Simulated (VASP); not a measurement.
# In3Ge (Fm-3m) in VASP: notebook

The runs below take In3Ge through single point, with r2SCAN.

Everything below comes from runs of VASP 6.6.1. Logs are shortened: lines on timing, memory, paths and dates and some standing lists are left out, and cuts for length are marked.

## (1) The cell of the first run

It takes space group Fm-3m (No. 225, cubic). Conventional cell: a = 7.418 Å, b = 7.418 Å, c = 7.418 Å, α = 90.00°, β = 90.00°, γ = 90.00°. In (site symmetry -43m) has 10 In at 3.21 to 3.71 Å and 4 Ge at 3.21 Å within 4.2 Å. In (site symmetry m-3m) has 8 In at 3.21 Å and 6 Ge at 3.71 Å within 4.2 Å. Ge (site symmetry m-3m) has 14 In at 3.21 to 3.71 Å within 4.2 Å.

## (2) Single point, r2SCAN

POSCAR reads:

```
In3Ge
1.0
    0.0000000000      3.7090680000      3.7090680000
    3.7090680000      0.0000000000      3.7090680000
    3.7090680000      3.7090680000      0.0000000000
In Ge
3 1
Direct
    0.2500000000      0.2500000000      0.2500000000
    0.7500000000      0.7500000000      0.7500000000
    0.5000000000      0.5000000000      0.5000000000
    0.0000000000      0.0000000000      0.0000000000
```

INCAR.step1 reads:

```
SYSTEM = In3Ge
  PREC = Accurate
  ENCUT = 550
  ISMEAR = 0
  SIGMA = 0.1
  LREAL = .False.
  LASPH = .True.
  NELM = 120
  NBANDS = 34
  GGA = PE
  ALGO = Normal
  EDIFF = 1E-5
  LWAVE = .True.
  LCHARG = .False.
  GGA_COMPAT = .False.
```

INCAR.step2 reads:

```
SYSTEM = In3Ge
  PREC = Accurate
  ENCUT = 550
  EDIFF = 1E-6
  ISMEAR = 0
  SIGMA = 0.1
  LREAL = .False.
  LASPH = .True.
  NELM = 120
  ALGO = Normal
  ISIF = 2
  LWAVE = .False.
  LCHARG = .False.
  METAGGA = R2SCAN
  LMIXTAU = .True.
  NBANDS = 34
  ISTART = 1
  GGA_COMPAT = .False.
```

KPOINTS reads:

```
Automatic mesh
0
Gamma
  2 2 2
  0 0 0
```

Potentials or basis: VASP PAW PBE potentials, release 64 (In_d, Ge_d).

Started as:

```console
$ cat potpaw_PBE.64/In_d/POTCAR potpaw_PBE.64/Ge_d/POTCAR > POTCAR
$ cp INCAR.step1 INCAR
$ mpirun -np 1 vasp_std > vasp.out
$ cp INCAR.step2 INCAR
$ mpirun -np 1 vasp_std > vasp.out
```

OUTCAR:

```text
SYSTEM = In3Ge
   PREC = Accurate
   ENCUT = 550
   EDIFF = 1E-6
   ISMEAR = 0
   LREAL = .False.
   LASPH = .True.
   NELM = 120
   ISIF = 2
   METAGGA = R2SCAN
   ISTART = 1

 ion  position               nearest neighbor table
   1  0.250  0.250  0.250-   4 3.21   4 3.21   4 3.21   3 3.21   3 3.21   3 3.21   4 3.21   3 3.21
                             2 3.71   2 3.71   2 3.71   2 3.71   2 3.71   2 3.71
   2  0.750  0.750  0.750-   3 3.21   3 3.21   3 3.21   4 3.21   4 3.21   4 3.21   4 3.21   3 3.21
                             1 3.71   1 3.71   1 3.71   1 3.71   1 3.71   1 3.71
   3  0.500  0.500  0.500-   1 3.21   1 3.21   1 3.21   2 3.21   2 3.21   2 3.21   2 3.21   1 3.21

   4  0.000  0.000  0.000-   2 3.21   2 3.21   2 3.21   1 3.21   1 3.21   1 3.21   2 3.21   1 3.21

  LATTYP: Found a face centered cubic cell.
 ALAT       =     7.4181360000

  Lattice vectors:

 A1 = (   0.0000000000,   3.7090680000,   3.7090680000)
 A2 = (   3.7090680000,   0.0000000000,   3.7090680000)
 A3 = (   3.7090680000,   3.7090680000,   0.0000000000)

Analysis of symmetry for initial positions (statically):
=====================================================================
 Subroutine PRICEL returns:
 Original cell was already a primitive cell.

 Routine SETGRP: Setting up the symmetry group for a
 face centered cubic supercell.

 Subroutine GETGRP returns: Found 48 space group operations
 (whereof 48 operations were pure point group operations)
 out of a pool of 48 trial point group operations.

The static configuration has the point symmetry O_h .

Analysis of symmetry for dynamics (positions and initial velocities):
=====================================================================
 Subroutine PRICEL returns:
 Original cell was already a primitive cell.

 Routine SETGRP: Setting up the symmetry group for a
 face centered cubic supercell.

 Subroutine GETGRP returns: Found 48 space group operations
 (whereof 48 operations were pure point group operations)
 out of a pool of 48 trial point group operations.

The dynamic configuration has the point symmetry O_h .

 Subroutine INISYM returns: Found 48 space group operations
 (whereof 48 operations are pure point group operations),
 and found     1 'primitive' translations

----------------------------------------------------------------------------------------

                                     Primitive cell

[... 70 lines left out ...]
   ENCUT  =  550.0 eV  40.42 Ry    6.36 a.u.  10.03 10.03 10.03*2*pi/ulx,y,z
   NELM   =    120;   NELMIN=  2; NELMDL=  0     # of ELM steps
   EDIFF  = 0.1E-05   stopping-criterion for ELM
   LREAL  =      F    real-space projection
   EDIFFG = 0.1E-04   stopping-criterion for IOM
   NSW    =      0    number of steps for IOM
   IBRION =     -1    ionic relax: 0-MD 1-quasi-New 2-CG
   NFREE  =      0    steps in history (QN), initial steepest desc. (CG)
   ISIF   =      2    stress and relaxation
   ISYM   =      2    0-nonsym 1-usesym 2-fastsym
   POTIM  = 0.5000    time-step for ionic-motion
   TEBEG  =    0.0;   TEEND  =   0.0 temperature during run
   PSTRESS=    0.0 pullay stress
   NELECT =      53.0000    total number of electrons
   NUPDOWN=      -1.0000    fix difference up-down
   EMIN   =  10.00;   EMAX   =-10.00  energy-range for DOS
   EFERMI =   0.00;   METHOD = LEGACY
   ISMEAR =     0;   SIGMA  =   0.10  broadening in eV -4-tet -1-fermi 0-gaus
   EFERMI_NEDOS =   21; number of points for ismear=-14 and -15
   IALGO  =     38    algorithm
   IMIX   =      4    mixing-type and parameters
     AMIX     =   0.40;   BMIX     =  1.00
     AMIX_MAG =   1.60;   BMIX_MAG =  1.00
  volume/ion in A,a.u.               =      25.51       172.17
  Fermi-wavevector in a.u.,A,eV,Ry     =   1.315907  2.486704 23.560015  1.731612
  Thomas-Fermi vector in A             =   2.446057
   LORBIT       =      0    0 simple, 1 ext, 2 COOP (PROOUT), +10 PAW based schemes
   METAGGA = R2SCAN    functional components
   LHFCALC =     F    Hartree Fock is set to
   AEXX    =    0.0000 exact exchange contribution
   IVDW    =     0    specifies the selected vdW correction
   LEPSILON=     F    determine dielectric tensor
   LRPA    =     F    only Hartree local field effects (RPA)
 non-spin polarized calculation
 Gauss-broadening in eV      SIGMA  =   0.10
  energy-cutoff  :      550.00
  volume of cell :      102.05
 maximum number of plane-waves:      3002
   NGX = 21   NGY = 21   NGZ = 21

 number of electron      53.0000024 magnetization

 Free energy of the ion-electron system (eV)
  ---------------------------------------------------
  ext. energy  EPLUGINS =         0.00000000
  ---------------------------------------------------
  free energy    TOTEN  =       -81.14153802 eV

  energy without entropy =      -81.06989776  energy(sigma->0) =      -81.10571789

 E-fermi :   5.9355     XC(G=0): -11.0897

 val. band max:        5.9324900925   @ k =   0.0000   0.0000   0.0000
 cond. band min:       6.8804933376   @ k =   0.0000   0.0000   0.0000
 fundamental gap:      0.9480032451
 Fermi energy:         5.9355284695

 k-point     1 :       0.0000    0.0000    0.0000
  band No.  band energies     occupation
      1     -18.5312      2.00000
      2     -18.5312      2.00000
      3     -18.5312      2.00000
      4     -18.5263      2.00000
      5     -18.5263      2.00000
      6      -8.5492      2.00000
[... 100 lines left out ...]
     33      12.6880      0.00000
     34      13.3840      0.00000

------------------------ aborting loop because EDIFF is reached ----------------------------------------

  FORCE on cell =-STRESS in cart. coord.  units (eV):
  Direction    XX          YY          ZZ          XY          YZ          ZX
  --------------------------------------------------------------------------------------
  -------------------------------------------------------------------------------------
  Total       -1.8156375     -1.8156375     -1.8156375      0.0000000     -0.0000000      0.0000000
  in kB      -28.5046255    -28.5046255    -28.5046255      0.0000000     -0.0000000      0.0000000
  external PRESSURE =     -28.5046255 kB  Pullay stress =       0.0000000 kB

 VOLUME and BASIS-vectors are now :
 -----------------------------------------------------------------------------
  energy-cutoff  :      550.00
  volume of cell :      102.05
      direct lattice vectors                 reciprocal lattice vectors
     0.000000000  3.709068000  3.709068000    -0.134804754  0.134804754  0.134804754
     3.709068000  0.000000000  3.709068000     0.134804754 -0.134804754  0.134804754
     3.709068000  3.709068000  0.000000000     0.134804754  0.134804754 -0.134804754

 POSITION                                       TOTAL-FORCE (eV/Angst)
 -----------------------------------------------------------------------------------
      1.85453      1.85453      1.85453         0.000000      0.000000      0.000000
      5.56360      5.56360      5.56360        -0.000000     -0.000000     -0.000000
      3.70907      3.70907      3.70907         0.000000      0.000000      0.000000
      0.00000      0.00000      0.00000         0.000000      0.000000      0.000000
 -----------------------------------------------------------------------------------
    total drift:                               -0.000000      0.000000      0.000000

  FREE ENERGIE OF THE ION-ELECTRON SYSTEM (eV)
  ---------------------------------------------------
  free  energy   TOTEN  =       -81.1415380193 eV

  energy  without entropy=      -81.0698977600  energy(sigma->0) =      -81.10571789
```

OUTCAR.step1:

```text
SYSTEM = In3Ge
   PREC = Accurate
   ENCUT = 550
   ISMEAR = 0
   LREAL = .False.
   LASPH = .True.
[... 318 lines left out ...]
      5.56360      5.56360      5.56360         0.000000      0.000000      0.000000
      3.70907      3.70907      3.70907         0.000000     -0.000000      0.000000
      0.00000      0.00000      0.00000         0.000000     -0.000000      0.000000
 -----------------------------------------------------------------------------------
    total drift:                               -0.000000      0.000000      0.000000

  FREE ENERGIE OF THE ION-ELECTRON SYSTEM (eV)
  ---------------------------------------------------
  free  energy   TOTEN  =       -11.9590265369 eV

  energy  without entropy=      -11.8912779029  energy(sigma->0) =      -11.92515222
```

OSZICAR.step1:

```text
N       E                     dE             d eps       ncg     rms          rms(c)
DAV:   1     0.503974993610E+03    0.50397E+03   -0.26607E+04   224   0.289E+03
DAV:   2     0.591808643128E+02   -0.44479E+03   -0.43579E+03   204   0.639E+02
DAV:   3    -0.861770162494E+01   -0.67799E+02   -0.67009E+02   226   0.211E+02
DAV:   4    -0.120171731540E+02   -0.33995E+01   -0.33911E+01   234   0.533E+01
DAV:   5    -0.121284036062E+02   -0.11123E+00   -0.11121E+00   300   0.850E+00    0.398E+00
DAV:   6    -0.119970896452E+02    0.13131E+00   -0.49614E-01   258   0.679E+00    0.228E+00
DAV:   7    -0.119659449350E+02    0.31145E-01   -0.89322E-02   222   0.377E+00    0.120E+00
DAV:   8    -0.119593588066E+02    0.65861E-02   -0.33376E-02   240   0.175E+00    0.266E-01
DAV:   9    -0.119589996199E+02    0.35919E-03   -0.36192E-03   256   0.742E-01    0.769E-02
DAV:  10    -0.119590192173E+02   -0.19597E-04   -0.18526E-04   284   0.984E-02    0.421E-02
DAV:  11    -0.119590265369E+02   -0.73196E-05   -0.48641E-05   200   0.782E-02
   1 F= -.11959027E+02 E0= -.11925152E+02  d E =-.677486E-01
```

It took 81 s on 1 thread of AMD EPYC 7R13, shared host; peak memory 0.22 GiB.

Results:

```yaml
Free_energy: -81.1415 eV
Pressure: -2.9 GPa
Band_gap_on_the_k_mesh: zero (an odd number of electrons rules out a gap without spin polarisation)
```

Levels at points of the mesh, in eV from the Fermi level:
```
           k point  band 23  band 24  band 25  band 26  band 27  band 28  band 29  band 30
(0.00, 0.00, 0.00)    -1.19     0.00     0.00     0.00     0.94     0.94     0.94     1.55
(0.50, 0.00, 0.00)    -3.33    -1.45    -0.75    -0.75    -0.03    -0.03     3.29     3.86
(0.50, 0.50, 0.00)    -4.40    -3.15    -2.82    -2.82     4.19     4.24     4.24     4.98
```

Caveat: the k points lie up to 0.73 Å⁻¹ apart, too coarse for converged energies and pressures of a metal; the PAW data sets were made with another functional, which shifts forces and pressure a little; spin-orbit coupling is left out, which moves the levels of the heavy elements.

## (3) Single point, r2SCAN

POSCAR is that of step 2.

INCAR.step1 reads:

```
  PREC = Accurate
  ENCUT = 550
  ISMEAR = 0
  SIGMA = 0.1
  LREAL = F
  LASPH = T
  NELM = 120
  NBANDS = 34
  GGA = PE
  ALGO = Normal
  EDIFF = 1E-5
  LWAVE = T
  LCHARG = F
  GGA_COMPAT = F
```

INCAR.step2 reads:

```
  PREC = Accurate
  ENCUT = 550
  EDIFF = 1E-6
  ISMEAR = 0
  SIGMA = 0.1
  LREAL = F
  LASPH = T
  NELM = 120
  ALGO = Normal
  ISIF = 2
  LWAVE = F
  LCHARG = F
  METAGGA = R2SCAN
  LMIXTAU = T
  NBANDS = 34
  ISTART = 1
  GGA_COMPAT = F
```

KPOINTS reads:

```
Automatic mesh
0
Gamma
  3 3 3
```

Potentials or basis: VASP PAW PBE potentials, release 64 (In_d, Ge_d).

Started as:

```console
$ cat potpaw_PBE.64/In_d/POTCAR potpaw_PBE.64/Ge_d/POTCAR > POTCAR
$ cp INCAR.step1 INCAR
$ mpirun -np 1 vasp_std > vasp.out
$ cp INCAR.step2 INCAR
$ mpirun -np 1 vasp_std > vasp.out
```

Wall time 85 s (1 thread of AMD EPYC 7R13, shared host); peak memory 0.23 GiB.

It converged, with:

| Quantity | Value |
| --- | --- |
| Free energy | -80.5944 eV |
| Pressure | -4.2 GPa |
| Band gap on the k mesh | zero (an odd number of electrons rules out a gap without spin polarisation) |

Levels at points of the mesh, in eV from the Fermi level:
```tsv
k point	band 25	band 26	band 27	band 28	band 29	band 30
(0.00, 0.00, 0.00)	-1.32	-1.32	-0.38	-0.38	-0.38	0.34
```

Caveat: the k points lie up to 0.49 Å⁻¹ apart, too coarse for converged energies and pressures of a metal; the PAW data sets were made with another functional, which shifts forces and pressure a little; spin-orbit coupling is left out, which moves the levels of the heavy elements.

## (4) Single point, r2SCAN

POSCAR is that of step 3.

INCAR.step1 reads:

```
PREC = Accurate ; ENCUT = 550
ISMEAR = 0 ; SIGMA = 0.1
LREAL = False ; LASPH = True
NELM = 120 ; NBANDS = 34
GGA = PE ; ALGO = Normal
EDIFF = 1E-5 ; LWAVE = True
LCHARG = False ; GGA_COMPAT = False
```

INCAR.step2 reads:

```
PREC = Accurate ; ENCUT = 550
EDIFF = 1E-6 ; ISMEAR = 0
SIGMA = 0.1 ; LREAL = False
LASPH = True ; NELM = 120
ALGO = Normal ; ISIF = 2
LWAVE = False ; LCHARG = False
METAGGA = R2SCAN ; LMIXTAU = True
NBANDS = 34 ; ISTART = 1
GGA_COMPAT = False
```

KPOINTS reads:

```
regular mesh
0
Gamma
  4 4 4
```

Started as:

```console
$ cat potpaw_PBE.64/In_d/POTCAR potpaw_PBE.64/Ge_d/POTCAR > POTCAR
$ cp INCAR.step1 INCAR
$ mpirun -np 1 vasp_std > vasp.out
$ cp INCAR.step2 INCAR
$ mpirun -np 1 vasp_std > vasp.out
```

Wall time 2.2 min (1 thread of AMD EPYC 7R13, shared host); peak memory 0.23 GiB.

The run converged. Its results:

| Property | Result |
| --- | --- |
| Free energy | -80.4824 eV |
| Pressure | -1.3 GPa |
| Band gap on the k mesh | zero (an odd number of electrons rules out a gap without spin polarisation) |

Levels at points of the mesh, in eV from the Fermi level:
```csv
k point,band 24,band 25,band 26,band 27,band 28,band 29
"(0.00, 0.00, 0.00)",-0.80,-0.80,-0.80,0.16,0.16,0.16
"(0.50, 0.00, 0.00)",-2.19,-1.56,-1.56,-0.78,-0.78,2.46
"(0.50, 0.50, 0.00)",-3.92,-3.60,-3.60,3.34,3.43,3.43
```

Caveat: the k points lie up to 0.37 Å⁻¹ apart, too coarse for converged energies and pressures of a metal; the PAW data sets were made with another functional, which shifts forces and pressure a little; spin-orbit coupling is left out, which moves the levels of the heavy elements.

## (5) Summary

| k mesh | gap on the mesh (eV) | pressure (GPa) |
| --- | --- | --- |
| 2 × 2 × 2 | none | -2.9 |
| 3 × 3 × 3 | none | -4.2 |
| 4 × 4 × 4 | none | -1.3 |

Alike in all rows: task single point; level r2SCAN; potentials or basis VASP PAW PBE potentials, release 64 (In_d, Ge_d); no spin polarisation; cell as given; cutoff (eV) 550; smearing gaussian 0.1 eV.

Caveats: all runs use coarse meshes; the PAW data sets were made with another functional, which shifts forces and pressure a little; spin-orbit coupling is left out, which moves the levels of the heavy elements.

Total energies depend on the potentials used, so only differences within one code and one set of settings carry meaning.

The gap in the log of VASP goes by the Fermi energy; the results here count the filled bands.